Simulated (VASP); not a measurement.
## BaTiO3: structure and properties in VASP

Aim: relax BaTiO3 with AM05, compute its properties on that cell and hold them against experiment. The steps: full relaxation (AM05), density, ELF and potential (AM05), bands along the symmetry lines (AM05), density of states (AM05), zone-centre phonons (AM05), dielectric tensor and Born charges (AM05), independent-particle dielectric function (AM05), bands along the symmetry lines (AM05 + SOC) and bands along the symmetry lines (HSE06). The start is a cell from a database of measured crystal structures.

Program: VASP 6.6.1. Level of theory: AM05; plane waves and PAW (Ba_sv, Ti_sv, O), in the first sound run; inputs show where later runs differ. Results are calculated unless marked as measured.

**What experiment says.**

For BaTiO3, tetragonal perovskite (single powder grain about 600 x 600 x 300 nm on glass fibre, 300 K), “X-ray diffractometry for the structure determination of a submicrometre single powder grain” (2009, pmc:2678016) gives, by single-grain synchrotron X-ray diffraction: lattice constant a (a of tetragonal cell) 3.9905 ± 0.0013 Å [single submicrometre grain (600 x 600 x 300 nm), not a bulk crystal; possible size effect].

The database entry behind the starting cell differs from later determinations by our own check (c/a about 0.6 % short), so it need not match the best structure at ambient conditions.

## Step 1: The structure

Before any relaxation, the start is as follows. The structure is tetragonal, space group P4mm (No. 99). The conventional cell has a = 4.000 Å, b = 4.000 Å, c = 4.018 Å, α = 90.00°, β = 90.00°, γ = 90.00°. Ba has 12 O at 2.79 to 2.88 Å nearest. Ti has 6 O at 1.89 to 2.13 Å nearest. O has 2 Ti at 1.89 to 2.13 Å and 4 Ba at 2.83 Å nearest. Nearest to O lie 2 Ti at 2.00 Å and 4 Ba at 2.79 to 2.88 Å. Farther neighbours and most contacts between anions are not listed.

Coordinates:

```cif
data_structure
_symmetry_space_group_name_H-M 'P4mm'
_symmetry_Int_Tables_number 99
_cell_length_a 3.9998
_cell_length_b 3.9998
_cell_length_c 4.0180
_cell_angle_alpha 90.000
_cell_angle_beta 90.000
_cell_angle_gamma 90.000
_cell_volume 64.28
loop_
_atom_site_label
_atom_site_type_symbol
_atom_site_symmetry_multiplicity
_atom_site_Wyckoff_symbol
_atom_site_fract_x
_atom_site_fract_y
_atom_site_fract_z
_atom_site_occupancy
Ba1 Ba 1 a 0.00000 0.00000 0.00000 1
Ti1 Ti 1 b 0.50000 0.50000 0.49000 1
O1 O 1 b 0.50000 0.50000 0.01900 1
O2 O 2 c 0.50000 0.00000 0.51700 1
```

## Step 2: Full relaxation (AM05)

The start need not lie at this functional's minimum. ISIF = 3 frees volume, shape and positions, and EDIFFG sets the threshold on forces and stress at which the search stops. AM05 is built from the electron gas and the surface model, and does well on lattice constants.

INCAR

```
SYSTEM = BaTiO3
PREC = Accurate
ENCUT = 520
EDIFF = 1E-06
NELM = 100
ISMEAR = 0
SIGMA = 0.05
LREAL = .FALSE.
ALGO = Normal
GGA = AM
NBANDS = 26
LASPH = .TRUE.
LORBIT = 11
LWAVE = .FALSE.
LCHARG = .FALSE.
KPAR = 4
IBRION = 2
NSW = 60
ISIF = 3
EDIFFG = -0.01
```

POSCAR

```
BaTiO3
1.0
    3.9998000000      0.0000000000      0.0000000000
    0.0000000000      3.9998000000      0.0000000000
    0.0000000000      0.0000000000      4.0180000000
Ba Ti O
1 1 3
Direct
    0.0000000000      0.0000000000      0.0000000000
    0.5000000000      0.5000000000      0.4900000000
    0.5000000000      0.5000000000      0.0190000000
    0.5000000000      0.0000000000      0.5170000000
    0.0000000000      0.5000000000      0.5170000000
```

KPOINTS

```
Automatic mesh
0
Gamma
6 6 6
0 0 0
```

Potentials, in the order of the species: Ba_sv, Ti_sv and O (PBE family, release 64).

On the command line:

```sh
$ mpirun -np 4 vasp_std
```

The log of the run:

```text
[banner, memory and clock lines left out]
running    4 mpi-ranks, on    1 nodes
 distrk:  each k-point on    1 cores,    4 groups
 distr:  one band on    1 cores,    1 groups

 POSCAR found type information on POSCAR BaTiO
 POSCAR found :  3 types and       5 ions
|                                                                             |
|               ----> ADVICE to this user running VASP <----                  |
|                                                                             |
|     You enforced a specific xc type in the INCAR file but a different       |
|     [... a line on the potential file left out ...]
|     I HOPE YOU KNOW WHAT YOU ARE DOING!                                     |
|                                                                             |

 LDA part: xc-table for (Slater+PW92), standard interpolation
 POSCAR, INCAR and KPOINTS ok, starting setup
 FFT: planning ... GRIDC
 FFT: planning ... GRID_SOFT
 FFT: planning ... GRID
 WAVECAR not read
 entering main loop
       N       E                     dE             d eps       ncg     rms          rms(c)
DAV:   1     0.444553062260E+03    0.44455E+03   -0.21060E+04  2080   0.167E+03
DAV:   2    -0.159887564865E+01   -0.44615E+03   -0.43165E+03  2388   0.452E+02
DAV:   3    -0.487627687308E+02   -0.47164E+02   -0.46876E+02  2976   0.143E+02
DAV:   4    -0.508394051068E+02   -0.20766E+01   -0.20733E+01  3056   0.269E+01
DAV:   5    -0.509067682714E+02   -0.67363E-01   -0.67350E-01  2876   0.359E+00    0.227E+01
DAV:   6    -0.409490054120E+02    0.99578E+01   -0.59912E+01  3036   0.700E+01    0.975E+00
DAV:   7    -0.409353487847E+02    0.13657E-01   -0.10454E+01  2750   0.231E+01    0.658E+00
DAV:   8    -0.407647500363E+02    0.17060E+00   -0.99356E-01  2658   0.928E+00    0.267E+00
DAV:   9    -0.407901759358E+02   -0.25426E-01   -0.24318E-01  2806   0.321E+00    0.111E+00
DAV:  10    -0.407798262652E+02    0.10350E-01   -0.86395E-02  2714   0.260E+00    0.518E-01
DAV:  11    -0.407771825838E+02    0.26437E-02   -0.16166E-02  3206   0.107E+00    0.140E-01
DAV:  12    -0.407770508989E+02    0.13168E-03   -0.34481E-03  2668   0.592E-01    0.103E-01
DAV:  13    -0.407769467364E+02    0.10416E-03   -0.30904E-04  2766   0.144E-01    0.233E-02
DAV:  14    -0.407769457718E+02    0.96459E-06   -0.49351E-05  2604   0.457E-02    0.200E-02
DAV:  15    -0.407769451073E+02    0.66445E-06   -0.29486E-06  2022   0.150E-02
   1 F= -.40776945E+02 E0= -.40776945E+02  d E =-.407769E+02
 curvature:   0.00 expect dE= 0.000E+00 dE for cont linesearch  0.000E+00
 trial: gam= 0.00000 g(F)=  0.101E-01 g(S)=  0.879E-02 ort = 0.000E+00 (trialstep = 0.100E+01)
 search vector abs. value=  0.189E-01
 bond charge predicted
       N       E                     dE             d eps       ncg     rms          rms(c)
DAV:   1    -0.408280929545E+02   -0.51147E-01   -0.44375E+00  2186   0.206E+01    0.208E+00
DAV:   2    -0.407913725896E+02    0.36720E-01   -0.27385E-01  2466   0.416E+00    0.834E-01
DAV:   3    -0.407819363167E+02    0.94363E-02   -0.60840E-02  2430   0.160E+00    0.163E-01
DAV:   4    -0.407825290690E+02   -0.59275E-03   -0.10475E-02  2624   0.532E-01    0.157E-01
DAV:   5    -0.407826524160E+02   -0.12335E-03   -0.71114E-04  3110   0.219E-01    0.108E-01
DAV:   6    -0.407831125337E+02   -0.46012E-03   -0.74947E-04  3110   0.146E-01    0.632E-02
DAV:   7    -0.407832466098E+02   -0.13408E-03   -0.27791E-04  2940   0.112E-01    0.766E-03
DAV:   8    -0.407832498803E+02   -0.32705E-05   -0.23939E-05  2608   0.274E-02    0.612E-03
DAV:   9    -0.407832517751E+02   -0.18948E-05   -0.28923E-06  2312   0.118E-02    0.214E-03
DAV:  10    -0.407832519107E+02   -0.13562E-06   -0.64339E-07  1362   0.540E-03
   2 F= -.40783252E+02 E0= -.40783252E+02  d E =-.630680E-02
[... from here on, the cycles between the ionic steps are left out ...]
   3 F= -.40784133E+02 E0= -.40784133E+02  d E =-.718804E-02
   4 F= -.40789774E+02 E0= -.40789774E+02  d E =-.564043E-02
   5 F= -.40792255E+02 E0= -.40792255E+02  d E =-.812214E-02
   6 F= -.40794575E+02 E0= -.40794575E+02  d E =-.231972E-02
   7 F= -.40794595E+02 E0= -.40794595E+02  d E =-.233950E-02
   8 F= -.40796429E+02 E0= -.40796429E+02  d E =-.183409E-02
   9 F= -.40796531E+02 E0= -.40796531E+02  d E =-.193627E-02
  10 F= -.40796526E+02 E0= -.40796526E+02  d E =-.193165E-02
  11 F= -.40796531E+02 E0= -.40796531E+02  d E =-.193663E-02
  12 F= -.40797053E+02 E0= -.40797053E+02  d E =-.521653E-03
  13 F= -.40797213E+02 E0= -.40797213E+02  d E =-.682066E-03
  14 F= -.40797233E+02 E0= -.40797233E+02  d E =-.702064E-03
  15 F= -.40797397E+02 E0= -.40797397E+02  d E =-.163799E-03
  16 F= -.40797395E+02 E0= -.40797395E+02  d E =-.162023E-03
  17 F= -.40797401E+02 E0= -.40797401E+02  d E =-.167778E-03
  18 F= -.40797401E+02 E0= -.40797401E+02  d E =-.167860E-03
  19 F= -.40797401E+02 E0= -.40797401E+02  d E =-.167567E-03
 curvature:  -1.81 expect dE=-0.290E-04 dE for cont linesearch -0.539E-07
 ZBRENT: accuracy reached
 trial: gam= 0.03891 g(F)=  0.128E-04 g(S)=  0.323E-05 ort = 0.350E-05 (trialstep = 0.108E+01)
 search vector abs. value=  0.170E-04
 bond charge predicted
       N       E                     dE             d eps       ncg     rms          rms(c)
DAV:   1    -0.407974088445E+02   -0.79645E-05   -0.48500E-03  2080   0.479E-01    0.219E-02
DAV:   2    -0.407974114388E+02   -0.25942E-05   -0.10232E-04  2304   0.738E-02    0.165E-02
DAV:   3    -0.407974090821E+02    0.23567E-05   -0.74690E-06  2812   0.246E-02    0.798E-03
DAV:   4    -0.407974080469E+02    0.10352E-05   -0.40613E-06  2220   0.174E-02    0.255E-03
DAV:   5    -0.407974079795E+02    0.67334E-07   -0.56620E-07  1414   0.693E-03
  20 F= -.40797408E+02 E0= -.40797408E+02  d E =-.693794E-05
 trial-energy change:   -0.000007  1 .order   -0.000007   -0.000017    0.000003
 step:   0.9221(harm=  0.9221)  dis= 0.00063  next Energy=   -40.797409 (dE=-0.747E-05)
 reached required accuracy - stopping structural energy minimisation
```

Wall time 5 min (4 MPI ranks of Intel Xeon Platinum 8259CL at 2.50GHz (Skylake/Cascade Lake), shared host); peak memory 0.98 GiB; 19 min of CPU time.

The logs omit lines about the potential files and the build; timing stands in the text.

OUTCAR, selected parts (step 2):

```text
ion  position               nearest neighbor table
   1  0.000  0.000  0.000-   4 2.79   5 2.79   5 2.79   4 2.79   3 2.83   3 2.83   3 2.83   3 2.83
                             4 2.88   5 2.88   5 2.88   4 2.88   2 3.45   2 3.45   2 3.45   2 3.45
   2  0.500  0.500  0.490-   3 1.89   4 2.00   5 2.00   4 2.00   5 2.00   3 2.13   1 3.45   1 3.45
                             1 3.45   1 3.45   1 3.49   1 3.49   1 3.49   1 3.49
   3  0.500  0.500  0.019-   2 1.89   2 2.13   1 2.83   1 2.83   1 2.83   1 2.83
   4  0.500  0.000  0.517-   2 2.00   2 2.00   1 2.79   1 2.79   1 2.88   1 2.88
   5  0.000  0.500  0.517-   2 2.00   2 2.00   1 2.79   1 2.79   1 2.88   1 2.88

  LATTYP: Found a simple tetragonal cell.
 ALAT       =     3.9998000000
 C/A-ratio  =     1.0045502275

 Subroutine GETGRP returns: Found  8 space group operations
 (whereof  8 operations were pure point group operations)

The static configuration has the point symmetry C_4v.

 Found     40 irreducible k-points:

   k-points           NKPTS =     40   k-points in BZ     NKDIM =     40   number of bands    NBANDS=     26

   dimension x,y,z NGX =    30 NGY =   30 NGZ =   30
   dimension x,y,z NGXF=    60 NGYF=   60 NGZF=   60

   ENCUT  =  520.0 eV  38.22 Ry    6.18 a.u.   7.44  7.44  7.47*2*pi/ulx,y,z

   NELECT =      40.0000    total number of electrons

 k-points in reciprocal lattice and weights: Automatic mesh
   0.00000000  0.00000000  0.00000000       0.005
   0.16666667  0.00000000  0.00000000       0.019
   0.33333333  0.00000000  0.00000000       0.019
   0.50000000  0.00000000  0.00000000       0.009
   0.16666667  0.16666667  0.00000000       0.019
   0.33333333  0.16666667  0.00000000       0.037
   0.50000000  0.16666667  0.00000000       0.019
   0.33333333  0.33333333  0.00000000       0.019
   0.50000000  0.33333333  0.00000000       0.019
[...]
0.50000000  0.33333333  0.50000000       0.019
   0.50000000  0.50000000  0.50000000       0.005

 average (electrostatic) potential at core
       1 -32.8112       2 -76.4683       3 -69.7642       4 -69.5064       5 -69.5064

 E-fermi :   4.1666

 k-point     1 :       0.0000    0.0000    0.0000
  band No.  band energies     occupation
    ...
     16       2.2502      2.00000
     17       2.5418      2.00000
     18       3.1451      2.00000
     19       3.3464      2.00000
     20       3.3464      2.00000
     21       5.6062      0.00000
     22       6.1158      0.00000
     23       6.1158      0.00000
     24       7.9755      0.00000
     25       8.1277      0.00000
    ...

 k-point     2 :       0.1667    0.0000    0.0000
  band No.  band energies     occupation
    ...
     16       2.0541      2.00000
     17       2.4013      2.00000
     18       2.7876      2.00000
     19       3.0540      2.00000
     20       3.1854      2.00000
     21       6.0724      0.00000
     22       6.2016      0.00000
     23       6.2878      0.00000
     24       8.0870      0.00000
     25       8.6663      0.00000
    ...

 k-point     3 :       0.3333    0.0000    0.0000
  band No.  band energies     occupation
    ...
     16       1.8688      2.00000
     17       2.0099      2.00000
     18       2.2516      2.00000
     19       2.6408      2.00000
     20       2.8233      2.00000
     21       6.1854      0.00000
     22       6.9920      0.00000
     23       7.0105      0.00000
     24       8.0683      0.00000
     25       9.4112      0.00000
    ...

  Total        0.0018766      0.0018766      0.0207483      0.0000000      0.0000000      0.0000000
  in kB        0.0465113      0.0465113      0.5142414      0.0000000      0.0000000      0.0000000
  external PRESSURE =       0.2024213 kB  Pullay stress =       0.0000000 kB

  energy-cutoff  :      520.00
  volume of cell :       64.64
      direct lattice vectors                 reciprocal lattice vectors
     3.967350669  0.000000000  0.000000000     0.252057376  0.000000000  0.000000000
     0.000000000  3.967350669 -0.000000000     0.000000000  0.252057376  0.000000000
     0.000000000 -0.000000000  4.106995582     0.000000000  0.000000000  0.243486992

 POSITION                                       TOTAL-FORCE (eV/Angst)
 -----------------------------------------------------------------------------------
      3.96735     -0.00000      4.08983        -0.000000     -0.000000      0.001510
      1.98368      1.98368      1.96185        -0.000000     -0.000000      0.004664
      1.98368      1.98368      0.13917        -0.000000      0.000000     -0.002632
      1.98368     -0.00000      2.12662        -0.000000      0.000000     -0.001771
      0.00000      1.98368      2.12662         0.000000      0.000000     -0.001771
 -----------------------------------------------------------------------------------
    total drift:                                0.000000      0.000000     -0.000303

  FREE ENERGIE OF THE ION-ELECTRON SYSTEM (eV)
  ---------------------------------------------------
  free  energy   TOTEN  =       -40.7974079795 eV

  energy  without entropy=      -40.7974079795  energy(sigma->0) =      -40.79740798

 reached required accuracy - stopping structural energy minimisation

 total charge
# of ion       s       p       d       tot
------------------------------------------
    1        2.002   5.639   0.330   7.971
    2        2.223   6.281   1.789  10.292
    3        1.567   3.452   0.000   5.018
    4        1.560   3.455   0.000   5.015
    5        1.560   3.455   0.000   5.015
--------------------------------------------------
tot          8.912  22.282   2.119  33.313

[... 3 further parts left out ...]
```

CONTCAR:

```
BaTiO3
   1.00000000000000
     3.9673506692250391    0.0000000000000000    0.0000000000000000
     0.0000000000000000    3.9673506692250391   -0.0000000000000000
     0.0000000000000000   -0.0000000000000000    4.1069955823738162
  Ba              Ti              O
     1     1     3
Direct
     1.0000000000000000    0.0000000000000000    0.9958211916859887
     0.5000000000000000    0.5000000000000000    0.4776847134905252
     0.5000000000000000    0.5000000000000000    0.0338863595004532
     0.5000000000000000    0.0000000000000000    0.5178038676615199
     0.0000000000000000    0.5000000000000000    0.5178038676615199
```

The gap is read on the k-mesh alone, so it is an upper bound where the band edges lie off the mesh. Harder data sets than Ba_sv exist (the GW ones), and pressures, volumes and forces can shift noticeably with them. The PAW data sets were made with PBE, which is usual practice but a small mismatch for other functionals. The run keeps the 8 symmetry operations of its start, so it cannot find a distortion of lower symmetry.

Step by step:

```
step  energy less that of the first step (eV)  largest force (eV/Å)  pressure (GPa)  volume (Å³)
   1                                   0.0000                0.3762           -1.30        64.28
   2                                  -0.0063                0.0820            1.77        63.31
   3                                  -0.0072                0.1658            0.96        63.56
   4                                  -0.0128                0.1082            0.61        63.85
   5                                  -0.0153                0.1246            0.27        64.27
   6                                  -0.0176                0.1021           -0.60        64.66
   7                                  -0.0177                0.1058           -0.65        64.69
   8                                  -0.0195                0.0851           -0.01        64.52
   9                                  -0.0196                0.0841            0.17        64.46
  10                                  -0.0196                0.0840            0.25        64.45
  11                                  -0.0196                0.0843            0.24        64.46
  12                                  -0.0201                0.0583            0.12        64.55
  13                                  -0.0203                0.0638           -0.06        64.69
  14                                  -0.0203                0.0574           -0.05        64.65
  15                                  -0.0205                0.0134           -0.01        64.65
  16                                  -0.0205                0.0151            0.01        64.64
  17                                  -0.0205                0.0136           -0.01        64.64
  18                                  -0.0205                0.0135            0.00        64.64
  19                                  -0.0205                0.0132            0.00        64.64
  20                                  -0.0205                0.0047            0.02        64.64
```

```
conventional cell, symmetrised  before  after  change
                         a (Å)   4.000  3.967  -0.8 %
                         b (Å)   4.000  3.967  -0.8 %
                         c (Å)   4.018  4.107  +2.2 %
              volume (Å³/atom)   12.86  12.93  +0.6 %
```

The atoms that moved most (Å, as changes of fractional coordinates times the final cell):

```
atom     dx     dy      dz  length
  O3  0.000  0.000   0.061   0.061
 Ti2  0.000  0.000  -0.051   0.051
 Ba1  0.000  0.000  -0.017   0.017
```

Final coordinates:

```
Ba Ti O
1.0
     3.96735    0.00000    0.00000
     0.00000    3.96735    0.00000
     0.00000    0.00000    4.10700
Ba Ti O
1 1 3
Direct
  0.00000 0.00000 0.99582
  0.50000 0.50000 0.47768
  0.50000 0.50000 0.03389
  0.50000 0.00000 0.51780
  0.00000 0.50000 0.51780
```

Numbers from this step:

```yaml
electrons: 40
bands: 26
irreducible_k_points: 40
symmetry_operations: 8
free_energy_toten: -40.80 eV
fermi_energy: 4.167 eV
pressure: 0.02024 GPa
metallic: no
valence_top_at_k: 0.5, 0.5, 0.5
conduction_bottom_at_k: 0, 0, 0
least_direct_gap_at_k: 0, 0, 0
scf_cycles_over_all_ionic_steps: 124
gap_on_the_k_mesh: 1.766 eV
least_direct_gap_on_the_k_mesh: 2.260 eV
```

It ends with a largest force of 0.005 eV/Å and a pressure of 0.02 GPa. The volume lies +0.6 % from that of the database's start.

[end of part 1 of 5]

[Lines on the potential files, build, host, timing and source positions are cut from VASP's logs without a mark.]

[Logs are printed without paths, hosts, clocks, repeated set-up lines and the standing remarks that a program may print on its own settings, such as how far it seeks lower states.]

[Hosts, paths, dates, database ids (printed as entryN), source tags and the programs' standing remarks are cut or masked in the printed files.]

[A measured line is paired with the nearest computed mode of its activity, which favours agreement.]

[In band tables of VASP the shares of atoms and orbitals are scaled to a sum of 1 inside the atoms' spheres.]
